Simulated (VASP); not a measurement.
# LuSe (Fm-3m) in VASP: single point with PBEsol

Aim: the single point of LuSe with PBEsol.

Everything below comes from runs of VASP 6.6.1. Logs are shortened: lines on timing, memory, paths and dates and some standing lists are left out, and cuts for length are marked.

## Step 1: The cell of the first run

The structure is cubic, space group Fm-3m (No. 225). Conventional cell: a = 5.576 Å, b = 5.576 Å, c = 5.576 Å, α = 90.00°, β = 90.00°, γ = 90.00°. Within 3.7 Å of Lu (site symmetry m-3m) lie 6 Se at 2.79 Å. Within 3.7 Å of Se (site symmetry m-3m) lie 6 Lu at 2.79 Å.

## Step 2: Single point, PBEsol

File INCAR:

```
SYSTEM = LuSe
PREC     = Accurate       ! precision mode
ENCUT    = 600            ! plane-wave cutoff, eV
EDIFF    = 1E-6           ! SCF threshold, eV
ISMEAR   = -1             ! smearing method
SIGMA    = 0.0272         ! smearing width, eV
LREAL    = .FALSE.        ! projectors in reciprocal space
LASPH    = .TRUE.         ! aspherical terms in the spheres
NELM     = 120            ! most SCF steps
ALGO     = Normal         ! electronic algorithm
ISIF     = 2              ! what is computed and relaxed
LWAVE    = .FALSE.        ! write WAVECAR
LCHARG   = .FALSE.        ! write CHGCAR
GGA      = PS             ! functional
NBANDS   = 22             ! bands
GGA_COMPAT= .FALSE.
```

File KPOINTS:

```
regular mesh
0
G
  8 8 8
  0 0 0
```

File POSCAR:

```
LuSe
1.0
    0.0000000000      2.7880000000      2.7880000000
    2.7880000000      0.0000000000      2.7880000000
    2.7880000000      2.7880000000      0.0000000000
Lu Se
1 1
Direct
    0.0000000000      0.0000000000      0.0000000000
    0.5000000000      0.5000000000      0.5000000000
```

Potentials or basis: VASP PAW PBE potentials, release 64 (Lu, Se).

The run is started by

```
cat potpaw_PBE.64/Lu/POTCAR potpaw_PBE.64/Se/POTCAR > POTCAR
mpirun -np 1 vasp_std > vasp.out
```

OUTCAR:

```text
SYSTEM = LuSe
   PREC = Accurate
   ENCUT = 600
   EDIFF = 1E-6
   ISMEAR = -1
   LREAL = .FALSE.
   LASPH = .TRUE.
   NELM = 120
   ISIF = 2
   GGA = PS

 ion  position               nearest neighbor table
   1  0.000  0.000  0.000-   2 2.79   2 2.79   2 2.79   2 2.79   2 2.79   2 2.79
   2  0.500  0.500  0.500-   1 2.79   1 2.79   1 2.79   1 2.79   1 2.79   1 2.79

  LATTYP: Found a face centered cubic cell.
 ALAT       =     5.5760000000

  Lattice vectors:

 A1 = (   0.0000000000,   2.7880000000,   2.7880000000)
 A2 = (   2.7880000000,   0.0000000000,   2.7880000000)
 A3 = (   2.7880000000,   2.7880000000,   0.0000000000)

Analysis of symmetry for initial positions (statically):
=====================================================================
 Subroutine PRICEL returns:
 Original cell was already a primitive cell.

 Routine SETGRP: Setting up the symmetry group for a
 face centered cubic supercell.

 Subroutine GETGRP returns: Found 48 space group operations
 (whereof 48 operations were pure point group operations)
 out of a pool of 48 trial point group operations.

The static configuration has the point symmetry O_h .

Analysis of symmetry for dynamics (positions and initial velocities):
=====================================================================
 Subroutine PRICEL returns:
 Original cell was already a primitive cell.

 Routine SETGRP: Setting up the symmetry group for a
 face centered cubic supercell.

 Subroutine GETGRP returns: Found 48 space group operations
 (whereof 48 operations were pure point group operations)
 out of a pool of 48 trial point group operations.

The dynamic configuration has the point symmetry O_h .

 Subroutine INISYM returns: Found 48 space group operations
 (whereof 48 operations are pure point group operations),
 and found     1 'primitive' translations

----------------------------------------------------------------------------------------

                                     Primitive cell

  volume of cell :      43.3419

  direct lattice vectors                    reciprocal lattice vectors
     0.000000000  2.788000000  2.788000000    -0.179340029  0.179340029  0.179340029
     2.788000000  0.000000000  2.788000000     0.179340029 -0.179340029  0.179340029
     2.788000000  2.788000000  0.000000000     0.179340029  0.179340029 -0.179340029

[... 76 lines left out ...]
   ICHARG =      2    charge: 1-file 2-atom 10-const
   ISPIN  =      1    spin polarized calculation?
   LNONCOLLINEAR =      F non collinear calculations
   LSORBIT =      F    spin-orbit coupling
   LASPH  =      T    aspherical Exc in radial PAW
   ENCUT  =  600.0 eV  44.10 Ry    6.64 a.u.   7.87  7.87  7.87*2*pi/ulx,y,z
   NELM   =    120;   NELMIN=  2; NELMDL= -5     # of ELM steps
   EDIFF  = 0.1E-05   stopping-criterion for ELM
   LREAL  =      F    real-space projection
   EDIFFG = 0.1E-04   stopping-criterion for IOM
   NSW    =      0    number of steps for IOM
   IBRION =     -1    ionic relax: 0-MD 1-quasi-New 2-CG
   NFREE  =      0    steps in history (QN), initial steepest desc. (CG)
   ISIF   =      2    stress and relaxation
   ISYM   =      2    0-nonsym 1-usesym 2-fastsym
   POTIM  = 0.5000    time-step for ionic-motion
   TEBEG  =    0.0;   TEEND  =   0.0 temperature during run
   PSTRESS=    0.0 pullay stress
   NELECT =      31.0000    total number of electrons
   NUPDOWN=      -1.0000    fix difference up-down
   EMIN   =  10.00;   EMAX   =-10.00  energy-range for DOS
   EFERMI =   0.00;   METHOD = LEGACY
   ISMEAR =    -1;   SIGMA  =   0.03  broadening in eV -4-tet -1-fermi 0-gaus
   EFERMI_NEDOS =   21; number of points for ismear=-14 and -15
   IALGO  =     38    algorithm
   IMIX   =      4    mixing-type and parameters
     AMIX     =   0.40;   BMIX     =  1.00
     AMIX_MAG =   1.60;   BMIX_MAG =  1.00
  volume/ion in A,a.u.               =      21.67       146.24
  Fermi-wavevector in a.u.,A,eV,Ry     =   1.464061  2.766675 29.163759  2.143476
  Thomas-Fermi vector in A             =   2.580082
   LORBIT       =      0    0 simple, 1 ext, 2 COOP (PROOUT), +10 PAW based schemes
   GGA     = PS    functional components
   LHFCALC =     F    Hartree Fock is set to
   AEXX    =    0.0000 exact exchange contribution
   IVDW    =     0    specifies the selected vdW correction
   LEPSILON=     F    determine dielectric tensor
   LRPA    =     F    only Hartree local field effects (RPA)
 non-spin polarized calculation
  energy-cutoff  :      600.00
  volume of cell :       43.34
 maximum number of plane-waves:      1459
   NGX = 15   NGY = 15   NGZ = 15

 number of electron      31.0000004 magnetization

 Free energy of the ion-electron system (eV)
  ---------------------------------------------------
  ext. energy  EPLUGINS =         0.00000000
  ---------------------------------------------------
  free energy    TOTEN  =       -12.02694127 eV

  energy without entropy =      -12.02278845  energy(sigma->0) =      -12.02486486

 E-fermi :   5.6920     XC(G=0): -11.2489

 val. band max:        5.6726565909   @ k =   0.3750   0.1250   0.0000
 cond. band min:       5.8224890759   @ k =   0.1250   0.0000   0.0000
 fundamental gap:      0.1498324850
 Fermi energy:         5.6919553345

 k-point     1 :       0.0000    0.0000    0.0000
  band No.  band energies     occupation
      1     -51.5955      2.00000
      2     -22.2619      2.00000
      3     -22.2619      2.00000
      4     -22.2619      2.00000
      5     -10.1199      2.00000
      6      -0.4822      2.00000
[... 589 lines left out ...]
     21      11.0328      0.00000
     22      13.1827      0.00000

 [... further k-points ...]

------------------------ aborting loop because EDIFF is reached ----------------------------------------

  FORCE on cell =-STRESS in cart. coord.  units (eV):
  Direction    XX          YY          ZZ          XY          YZ          ZX
  --------------------------------------------------------------------------------------
  -------------------------------------------------------------------------------------
  Total       -0.1747292     -0.1747292     -0.1747292     -0.0000000     -0.0000000     -0.0000000
  in kB       -6.4590353     -6.4590353     -6.4590353     -0.0000000     -0.0000000     -0.0000000
  external PRESSURE =      -6.4590353 kB  Pullay stress =       0.0000000 kB

 VOLUME and BASIS-vectors are now :
 -----------------------------------------------------------------------------
  energy-cutoff  :      600.00
  volume of cell :       43.34
      direct lattice vectors                 reciprocal lattice vectors
     0.000000000  2.788000000  2.788000000    -0.179340029  0.179340029  0.179340029
     2.788000000  0.000000000  2.788000000     0.179340029 -0.179340029  0.179340029
     2.788000000  2.788000000  0.000000000     0.179340029  0.179340029 -0.179340029

 POSITION                                       TOTAL-FORCE (eV/Angst)
 -----------------------------------------------------------------------------------
      0.00000      0.00000      0.00000        -0.000000      0.000000     -0.000000
      2.78800      2.78800      2.78800         0.000000     -0.000000      0.000000
 -----------------------------------------------------------------------------------
    total drift:                                0.000000     -0.000000     -0.000000

  FREE ENERGIE OF THE ION-ELECTRON SYSTEM (eV)
  ---------------------------------------------------
  free  energy   TOTEN  =       -12.0269412669 eV

  energy  without entropy=      -12.0227884507  energy(sigma->0) =      -12.02486486
```

OSZICAR:

```text
N       E                     dE             d eps       ncg     rms          rms(c)
DAV:   1     0.163712047520E+03    0.16371E+03   -0.13338E+04  1690   0.489E+03
DAV:   2     0.251990460807E+01   -0.16119E+03   -0.15264E+03  1448   0.540E+02
DAV:   3    -0.115967051694E+02   -0.14117E+02   -0.13901E+02  1468   0.970E+01
DAV:   4    -0.122056687323E+02   -0.60896E+00   -0.60552E+00  1780   0.182E+01
DAV:   5    -0.122211680117E+02   -0.15499E-01   -0.15493E-01  1624   0.287E+00    0.635E+00
DAV:   6    -0.120568638275E+02    0.16430E+00   -0.35363E-01  2066   0.277E+01    0.351E+00
DAV:   7    -0.120299851983E+02    0.26879E-01   -0.16385E-01  1968   0.432E+00    0.898E-01
DAV:   8    -0.120269136602E+02    0.30715E-02   -0.16803E-02  2012   0.272E+00    0.123E-01
DAV:   9    -0.120268924644E+02    0.21196E-04   -0.15384E-03  2050   0.702E-01    0.746E-02
DAV:  10    -0.120269421835E+02   -0.49719E-04   -0.20018E-04  1970   0.199E-01    0.192E-02
DAV:  11    -0.120269411248E+02    0.10588E-05   -0.19862E-05  2048   0.822E-02    0.513E-03
DAV:  12    -0.120269412669E+02   -0.14216E-06   -0.26791E-06  1448   0.119E-02
   1 F= -.12026941E+02 E0= -.12024865E+02  d E =-.415282E-02
```

Run time: 23 s. Hardware: 1 thread of Intel Xeon 8481C, shared host; peak memory 0.21 GiB.

Results:

| Property | Result |
| --- | --- |
| Free energy | -12.0269 eV |
| Pressure | -0.6 GPa |
| Band gap on the k mesh | zero (an odd number of electrons rules out a gap without spin polarisation) |

Caveat: the PAW data sets were made with another functional, which shifts forces and pressure a little; spin-orbit coupling is left out, which moves the levels of the heavy elements; an odd number of electrons without spin polarisation forces a metal; a magnetic or distorted state may lie lower.

The gap in the log of VASP goes by the Fermi energy; the results here count the filled bands.